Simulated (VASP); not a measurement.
## BiClO under changes of volume

One of the cells (18.421 Å³/atom); the others are scaled copies at fixed shape and fractional positions:

```
Bi Cl O
1.0
     3.88104    0.00000    0.00000
     0.00000    3.88104    0.00000
     0.00000    0.00000    7.33800
Bi Cl O
2 2 2
Direct
  0.00000 0.50000 0.67218
  0.50000 0.00000 0.32782
  0.50000 0.00000 0.85159
  0.00000 0.50000 0.14841
  0.50000 0.50000 0.50000
  0.00000 0.00000 0.50000
```

| Quantity | Value |
| --- | --- |
| Program | VASP 6.6.1 |
| Functional | PBEsol |
| Potentials or basis | VASP PAW PBE potentials, release 64 (Bi_d, Cl, O) |
| Cutoff | 520 eV |
| k mesh | 6 × 6 × 4 |
| Occupations | gaussian, width 0.02 eV |
| Spin | no spin polarisation |

```csv
volume (Å³/atom),energy over the lowest point (meV/atom),pressure (GPa),gap on the mesh (eV),largest force (eV/Å)
17.685,10.83,4.6,2.58,0.518
18.053,2.81,2.2,2.58,0.251
18.421,0.00,0.0,2.57,0.005
18.790,?,?,?,?
19.158,7.96,-3.6,2.55,0.440
```

Problem. What does the run at 18.790 Å³/atom give?

Solution. Energy over the lowest point 1.88 meV/atom; pressure -1.9 GPa; gap on the mesh 2.57 eV; largest force 0.227 eV/Å.

Worked out: A Birch-Murnaghan fit of order 2 (a polynomial in V^(-2/3)) to the other rows has its minimum at 18.45 Å³/atom with B0 = V·E''(V) = 101 GPa at fixed shape and positions, which overstates the stiffness. It gives 1.86 meV/atom at 18.790 Å³/atom, against the run's 1.88, and -dE/dV = -1.8 GPa, against -1.9. A straight line through the other rows of the gap, of slope -0.399 eV per unit of ln V, gives 2.56 eV, against the run's 2.57.

Energies are extrapolated to zero smearing.

Caveats: the PAW data sets were made with another functional, which shifts forces and pressure a little; spin-orbit coupling is left out, which as a rule narrows the gap of such compounds by several tenths of an eV.

A mesh can miss the band edges.

Timing: 5 timed runs behind this (PBEsol equation of state; inputs of 6 atoms) needed 37 to 45 s of wall time each (median 44 s), on 2 MPI ranks of Intel Xeon Platinum 8488C (Sapphire Rapids). Launch command: `mpirun -np 2 vasp_std > vasp.out`. The hosts were shared with other jobs, which can slow a run.
